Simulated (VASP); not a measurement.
# Sr2FeO3F (P4/nmm) in VASP: single point with r2SCAN

Aim: the single point of Sr2FeO3F with r2SCAN.

All numbers are computed with VASP 6.6.1; they aren't measurements. Logs are shortened: lines on timing, memory, paths and dates and some standing lists are left out, and cuts for length are marked.

## 1. The cell of the first run

It takes space group P4/nmm (No. 129, tetragonal). The conventional cell has a = 3.864 Å, b = 3.864 Å, c = 13.168 Å, α = 90.00°, β = 90.00°, γ = 90.00°. Within 3.4 Å of Sr (site symmetry 4mm) lie 5 F at 2.49 to 2.83 Å and 4 O at 2.53 Å and 4 Fe at 3.37 Å. Within 3.2 Å of Sr (site symmetry 4mm) lie 9 O at 2.45 to 2.75 Å and 4 Fe at 3.18 Å. Within 2.7 Å of Fe (site symmetry 4mm) lie 5 O at 1.93 to 1.96 Å and 1 F at 2.70 Å. O (site symmetry 2mm) has 2 Fe at 1.96 Å and 2 Sr at 2.53 Å within 2.6 Å. O (site symmetry 4mm) has 1 Fe at 1.93 Å and 1 Sr at 2.45 Å within 2.6 Å. Within 3.3 Å of F (site symmetry 4mm) lie 5 Sr at 2.49 to 2.83 Å and 1 Fe at 2.70 Å and 4 O at 3.04 Å and 4 F at 3.26 Å.

## 2. Single point, r2SCAN

The input, POSCAR:

```
Sr2FeO3F
1.0
    3.8644000000      0.0000000000      0.0000000000
    0.0000000000      3.8644000000      0.0000000000
    0.0000000000      0.0000000000     13.1678000000
Sr Fe O F
4 2 6 2
Direct
    0.5000000000      0.0000000000      0.1219000000
    0.0000000000      0.5000000000      0.8781000000
    0.5000000000      0.0000000000      0.3949800000
    0.0000000000      0.5000000000      0.6050200000
    0.0000000000      0.5000000000      0.2721600000
    0.5000000000      0.0000000000      0.7278400000
    0.5000000000      0.5000000000      0.2461000000
    0.0000000000      0.0000000000      0.2461000000
    0.0000000000      0.0000000000      0.7539000000
    0.5000000000      0.5000000000      0.7539000000
    0.0000000000      0.5000000000      0.4188000000
    0.5000000000      0.0000000000      0.5812000000
    0.0000000000      0.5000000000      0.0674000000
    0.5000000000      0.0000000000      0.9326000000
```

The input, INCAR.step1:

```
  PREC = Accurate
  ENCUT = 520
  ISMEAR = -1
  SIGMA = 0.05
  LREAL = F
  LASPH = T
  NELM = 80
  NBANDS = 66
  GGA = PE
  ALGO = Normal
  EDIFF = 1E-4
  LWAVE = T
  LCHARG = F
```

The input, INCAR.step2:

```
  PREC = Accurate
  ENCUT = 520
  EDIFF = 1E-7
  ISMEAR = -1
  SIGMA = 0.05
  LREAL = F
  LASPH = T
  NELM = 80
  ALGO = Normal
  ISIF = 2
  LWAVE = F
  LCHARG = T
  METAGGA = R2SCAN
  LMIXTAU = T
  LELF = T
  LVHAR = T
  NBANDS = 66
  ISTART = 1
```

The input, KPOINTS:

```
regular mesh
0
Gamma
  7 7 2
```

Potentials or basis: VASP PAW PBE potentials, release 64 (Sr_sv, Fe, O, F).

The run is started by

```bash
$ cat potpaw_PBE.64/Sr_sv/POTCAR potpaw_PBE.64/Fe/POTCAR potpaw_PBE.64/O/POTCAR potpaw_PBE.64/F/POTCAR > POTCAR
$ cp INCAR.step1 INCAR
$ mpirun -np 1 vasp_std > vasp.out
$ cp INCAR.step2 INCAR
$ mpirun -np 1 vasp_std > vasp.out
```

OUTCAR:

```text
PREC = Accurate
   ENCUT = 520
   EDIFF = 1E-7
   ISMEAR = -1
   LREAL = F
   LASPH = T
   NELM = 80
   ISIF = 2
   METAGGA = R2SCAN
   ISTART = 1

 ion  position               nearest neighbor table
   1  0.500  0.000  0.122-  14 2.49   8 2.53   7 2.53   7 2.53   8 2.53  13 2.83  13 2.83  13 2.83
                            13 2.83   5 3.37   5 3.37   5 3.37   5 3.37   3 3.60   2 4.22   2 4.22
   2  0.000  0.500  0.878-  13 2.49  10 2.53   9 2.53   9 2.53  10 2.53  14 2.83  14 2.83  14 2.83
                            14 2.83   6 3.37   6 3.37   6 3.37   6 3.37   4 3.60   1 4.22   1 4.22
   3  0.500  0.000  0.395-  12 2.45  11 2.75  11 2.75  11 2.75  11 2.75   7 2.75   8 2.75   8 2.75
                             7 2.75   5 3.18   5 3.18   5 3.18   5 3.18   1 3.60   4 3.89   4 3.89
   4  0.000  0.500  0.605-  11 2.45  12 2.75  12 2.75  12 2.75  12 2.75   9 2.75  10 2.75  10 2.75
                             9 2.75   6 3.18   6 3.18   6 3.18   6 3.18   2 3.60   3 3.89   3 3.89
   5  0.000  0.500  0.272-  11 1.93   8 1.96   7 1.96   8 1.96   7 1.96   3 3.18   3 3.18   3 3.18
                             3 3.18   1 3.37   1 3.37   1 3.37   1 3.37
   6  0.500  0.000  0.728-  12 1.93  10 1.96   9 1.96  10 1.96   9 1.96   4 3.18   4 3.18   4 3.18
                             4 3.18   2 3.37   2 3.37   2 3.37   2 3.37
   7  0.500  0.500  0.246-   5 1.96   5 1.96   1 2.53   1 2.53   3 2.75   3 2.75
   8  0.000  0.000  0.246-   5 1.96   5 1.96   1 2.53   1 2.53   3 2.75   3 2.75
   9  0.000  0.000  0.754-   6 1.96   6 1.96   2 2.53   2 2.53   4 2.75   4 2.75
  10  0.500  0.500  0.754-   6 1.96   6 1.96   2 2.53   2 2.53   4 2.75   4 2.75
  11  0.000  0.500  0.419-   5 1.93   4 2.45   3 2.75   3 2.75   3 2.75   3 2.75
  12  0.500  0.000  0.581-   6 1.93   3 2.45   4 2.75   4 2.75   4 2.75   4 2.75
  13  0.000  0.500  0.067-   2 2.49   1 2.83   1 2.83   1 2.83   1 2.83
  14  0.500  0.000  0.933-   1 2.49   2 2.83   2 2.83   2 2.83   2 2.83

  LATTYP: Found a simple tetragonal cell.
 ALAT       =     3.8644000000
 C/A-ratio  =     3.4074629955

  Lattice vectors:

 A1 = (   3.8644000000,   0.0000000000,   0.0000000000)
 A2 = (   0.0000000000,   3.8644000000,   0.0000000000)
 A3 = (   0.0000000000,   0.0000000000,  13.1678000000)

Analysis of symmetry for initial positions (statically):
=====================================================================
 Subroutine PRICEL returns:
 Original cell was already a primitive cell.

 Routine SETGRP: Setting up the symmetry group for a
 simple tetragonal supercell.

 Subroutine GETGRP returns: Found 16 space group operations
 (whereof  8 operations were pure point group operations)
 out of a pool of 16 trial point group operations.

The static configuration has the point symmetry D_2d.
 The point group associated with its full space group is D_4h.

Analysis of symmetry for dynamics (positions and initial velocities):
=====================================================================
 Subroutine PRICEL returns:
 Original cell was already a primitive cell.

 Routine SETGRP: Setting up the symmetry group for a
 simple tetragonal supercell.

 Subroutine GETGRP returns: Found 16 space group operations
 (whereof  8 operations were pure point group operations)
 out of a pool of 16 trial point group operations.

The dynamic configuration has the point symmetry D_2d.
 The point group associated with its full space group is D_4h.

 Subroutine INISYM returns: Found 16 space group operations
 (whereof  8 operations are pure point group operations),
 and found     1 'primitive' translations

----------------------------------------------------------------------------------------

                                     Primitive cell

  volume of cell :     196.6425

  direct lattice vectors                    reciprocal lattice vectors
     3.864400000  0.000000000  0.000000000     0.258772384  0.000000000  0.000000000
     0.000000000  3.864400000  0.000000000     0.000000000  0.258772384  0.000000000
     0.000000000  0.000000000 13.167800000     0.000000000  0.000000000  0.075942830

  length of vectors
     3.864400000  3.864400000 13.167800000     0.258772384  0.258772384  0.075942830

  position of ions in fractional coordinates (direct lattice)
     0.500000000  0.000000000  0.121900000
     0.000000000  0.500000000  0.878100000
     0.500000000  0.000000000  0.394980000
     0.000000000  0.500000000  0.605020000
     0.000000000  0.500000000  0.272160000
     0.500000000  0.000000000  0.727840000
     0.500000000  0.500000000  0.246100000
     0.000000000  0.000000000  0.246100000
     0.000000000  0.000000000  0.753900000
     0.500000000  0.500000000  0.753900000
     0.000000000  0.500000000  0.418800000
     0.500000000  0.000000000  0.581200000
     0.000000000  0.500000000  0.067400000
     0.500000000  0.000000000  0.932600000

  ion indices of the primitive-cell ions
   primitive index   ion index
                 1           1
                 2           2
                 3           3
                 4           4
                 5           5
                 6           6
                 7           7
                 8           8
                 9           9
                10          10
                11          11
                12          12
                13          13
                14          14

----------------------------------------------------------------------------------------

 KPOINTS: regular mesh

Automatic generation of k-mesh.
 Grid dimensions read from file:
 generate k-points for:    7    7    2

 Generating k-lattice:

  Cartesian coordinates                     Fractional coordinates (reciprocal lattice)
     0.036967483  0.000000000  0.000000000     0.142857143  0.000000000  0.000000000
     0.000000000  0.036967483  0.000000000     0.000000000  0.142857143  0.000000000
     0.000000000  0.000000000  0.037971415     0.000000000  0.000000000  0.500000000

  Length of vectors
     0.036967483  0.036967483  0.037971415

  Shift w.r.t. Gamma in fractional coordinates (k-lattice)
     0.000000000  0.000000000  0.000000000

 Subroutine IBZKPT returns following result:
 ===========================================

 Found     20 irreducible k-points:

 Following reciprocal coordinates:
            Coordinates               Weight
  0.000000  0.000000  0.000000      1.000000
  0.142857  0.000000  0.000000      4.000000
  0.285714  0.000000  0.000000      4.000000
  0.428571  0.000000  0.000000      4.000000
  0.142857  0.142857  0.000000      4.000000
  0.285714  0.142857  0.000000      8.000000
[... 12 lines left out ...]
  0.428571  0.285714  0.500000      8.000000
  0.428571  0.428571  0.500000      4.000000
   k-points           NKPTS =     20   k-points in BZ     NKDIM =     20   number of bands    NBANDS=     66
   number of dos      NEDOS =    301   number of ions     NIONS =     14
   total plane-waves  NPLWV =  88200
   dimension x,y,z NGX =    30 NGY =   30 NGZ =   98
   dimension x,y,z NGXF=    60 NGYF=   60 NGZF=  196
   ions per type =               4   2   6   2
   NGX,Y,Z   is equivalent  to a cutoff of  12.91, 12.91, 12.37 a.u.
   NGXF,Y,Z  is equivalent  to a cutoff of  25.81, 25.81, 24.75 a.u.
 SYSTEM =  unknown system
   PREC   = accura    normal or accurate (medium, high low for compatibility)
   ISTART =      1    job   : 0-new  1-cont  2-samecut
   ICHARG =      0    charge: 1-file 2-atom 10-const
   ISPIN  =      1    spin polarized calculation?
   LNONCOLLINEAR =      F non collinear calculations
   LSORBIT =      F    spin-orbit coupling
   LASPH  =      T    aspherical Exc in radial PAW
   ENCUT  =  520.0 eV  38.22 Ry    6.18 a.u.   7.19  7.19 24.48*2*pi/ulx,y,z
   NELM   =     80;   NELMIN=  2; NELMDL=  0     # of ELM steps
   EDIFF  = 0.1E-06   stopping-criterion for ELM
   LREAL  =      F    real-space projection
   EDIFFG = 0.1E-05   stopping-criterion for IOM
   NSW    =      0    number of steps for IOM
   IBRION =     -1    ionic relax: 0-MD 1-quasi-New 2-CG
   NFREE  =      0    steps in history (QN), initial steepest desc. (CG)
   ISIF   =      2    stress and relaxation
   ISYM   =      2    0-nonsym 1-usesym 2-fastsym
   POTIM  = 0.5000    time-step for ionic-motion
   TEBEG  =    0.0;   TEEND  =   0.0 temperature during run
   PSTRESS=    0.0 pullay stress
   NELECT =     106.0000    total number of electrons
   NUPDOWN=      -1.0000    fix difference up-down
   EMIN   =  10.00;   EMAX   =-10.00  energy-range for DOS
   EFERMI =   0.00;   METHOD = LEGACY
   ISMEAR =    -1;   SIGMA  =   0.05  broadening in eV -4-tet -1-fermi 0-gaus
   EFERMI_NEDOS =   21; number of points for ismear=-14 and -15
   IALGO  =     38    algorithm
   IMIX   =      4    mixing-type and parameters
     AMIX     =   0.40;   BMIX     =  1.00
     AMIX_MAG =   1.60;   BMIX_MAG =  1.00
  volume/ion in A,a.u.               =      14.05        94.79
  Fermi-wavevector in a.u.,A,eV,Ry     =   1.332348  2.517773 24.152397  1.775151
  Thomas-Fermi vector in A             =   2.461290
   LORBIT       =      0    0 simple, 1 ext, 2 COOP (PROOUT), +10 PAW based schemes
   METAGGA = R2SCAN    functional components
   LHFCALC =     F    Hartree Fock is set to
   AEXX    =    0.0000 exact exchange contribution
   IVDW    =     0    specifies the selected vdW correction
   LEPSILON=     F    determine dielectric tensor
   LRPA    =     F    only Hartree local field effects (RPA)
 non-spin polarized calculation
  energy-cutoff  :      520.00
  volume of cell :      196.64
 maximum number of plane-waves:      5313
 NGX is ok and might be reduce to    30
   NGX = 15   NGY = 15   NGZ = 49

 number of electron     106.0000044 magnetization

 Free energy of the ion-electron system (eV)
  ---------------------------------------------------
  ext. energy  EPLUGINS =         0.00000000
  ---------------------------------------------------
  free energy    TOTEN  =      -167.58735174 eV

  energy without entropy =     -167.45808377  energy(sigma->0) =     -167.52271776

 E-fermi :   3.1967     XC(G=0): -10.9559

 val. band max:        3.1935021294   @ k =   0.4286   0.1429   0.0000
 cond. band min:       3.1976642203   @ k =   0.1429   0.0000   0.5000
 fundamental gap:      0.0041620908
 Fermi energy:         3.1966604685

 k-point     1 :       0.0000    0.0000    0.0000
  band No.  band energies     occupation
      1     -32.4487      2.00000
      2     -32.4259      2.00000
      3     -31.8557      2.00000
      4     -31.8129      2.00000
      5     -22.0179      2.00000
      6     -21.8926      2.00000
[... 57 lines left out ...]
     64       8.0544      0.00000
     65       9.2938      0.00000

 k-point     2 :       0.1429    0.0000    0.0000
  band No.  band energies     occupation
      1     -32.4428      2.00000
      2     -32.4222      2.00000
      3     -31.8493      2.00000
      4     -31.8106      2.00000
      5     -22.0159      2.00000
      6     -21.9033      2.00000
[... 1213 lines left out ...]
     64       9.5547      0.00000
     65      10.0864      0.00000

 k-point    20 :       0.4286    0.4286    0.5000
  band No.  band energies     occupation
      1     -32.3923      2.00000
      2     -32.3912      2.00000
      3     -31.7943      2.00000
      4     -31.7922      2.00000
      5     -21.9501      2.00000
      6     -21.9438      2.00000
[... 57 lines left out ...]
     64       9.1093      0.00000
     65      10.0389      0.00000
 [bands above 65 left out]

------------------------ aborting loop because EDIFF is reached ----------------------------------------

  FORCE on cell =-STRESS in cart. coord.  units (eV):
  Direction    XX          YY          ZZ          XY          YZ          ZX
  --------------------------------------------------------------------------------------
  -------------------------------------------------------------------------------------
  Total      -10.5666711    -10.5666711     -7.3706132      0.0000000      0.0000000      0.0000000
  in kB      -86.0937062    -86.0937062    -60.0532944      0.0000000      0.0000000      0.0000000
  external PRESSURE =     -77.4135689 kB  Pullay stress =       0.0000000 kB

 VOLUME and BASIS-vectors are now :
 -----------------------------------------------------------------------------
  energy-cutoff  :      520.00
  volume of cell :      196.64
      direct lattice vectors                 reciprocal lattice vectors
     3.864400000  0.000000000  0.000000000     0.258772384  0.000000000  0.000000000
     0.000000000  3.864400000  0.000000000     0.000000000  0.258772384  0.000000000
     0.000000000  0.000000000 13.167800000     0.000000000  0.000000000  0.075942830

 POSITION                                       TOTAL-FORCE (eV/Angst)
 -----------------------------------------------------------------------------------
      1.93220      0.00000      1.60515        -0.000000     -0.000000      0.415472
      0.00000      1.93220     11.56265        -0.000000      0.000000     -0.415472
      1.93220      0.00000      5.20102         0.000000     -0.000000     -0.058951
      0.00000      1.93220      7.96678        -0.000000      0.000000      0.058951
      0.00000      1.93220      3.58375         0.000000      0.000000     -0.086920
      1.93220      0.00000      9.58405         0.000000      0.000000      0.086920
      1.93220      1.93220      3.24060        -0.000000     -0.000000      0.422737
      0.00000      0.00000      3.24060        -0.000000     -0.000000      0.422737
      0.00000      0.00000      9.92720        -0.000000      0.000000     -0.422737
      1.93220      1.93220      9.92720         0.000000      0.000000     -0.422737
      0.00000      1.93220      5.51467        -0.000000      0.000000     -1.110481
      1.93220      0.00000      7.65313        -0.000000      0.000000      1.110481
      0.00000      1.93220      0.88751         0.000000      0.000000      0.057859
      1.93220      0.00000     12.28029        -0.000000      0.000000     -0.057859
 -----------------------------------------------------------------------------------
    total drift:                                0.000000     -0.000000      0.000000

  FREE ENERGIE OF THE ION-ELECTRON SYSTEM (eV)
  ---------------------------------------------------
  free  energy   TOTEN  =      -167.5873517414 eV

  energy  without entropy=     -167.4580837749  energy(sigma->0) =     -167.52271776
```

Run time: 44 min. Hardware: 1 thread of Intel Xeon Platinum 8259CL at 2.50GHz (Skylake/Cascade Lake), shared host; peak memory 0.46 GiB.

What came out:

```yaml
Free_energy: -167.5874 eV
Pressure: -7.7 GPa
Largest_force: 1.110 eV/Å
Band_gap_on_the_k_mesh: zero (bands 53 and 54 overlap by 0.45 eV)
```

Forces in eV/Å, atoms in the order of the input:
```
Sr   0.000  0.000  0.415
Sr   0.000  0.000 -0.415
Sr   0.000  0.000 -0.059
Sr   0.000  0.000  0.059
Fe   0.000  0.000 -0.087
Fe   0.000  0.000  0.087
O    0.000  0.000  0.423
O    0.000  0.000  0.423
O    0.000  0.000 -0.423
O    0.000  0.000 -0.423
O    0.000  0.000 -1.110
O    0.000  0.000  1.110
F    0.000  0.000  0.058
F    0.000  0.000 -0.058
```

Caveat: the cell stands under tension; the PAW data sets were made with another functional, which shifts forces and pressure a little; the run has no spin polarisation; semilocal functionals often make such compounds metallic where correlation or magnetic order opens a gap, which also shifts bond lengths. With open d or f shells a metallic result of r2SCAN can be an artefact of self-interaction; +U or a hybrid may open a gap.
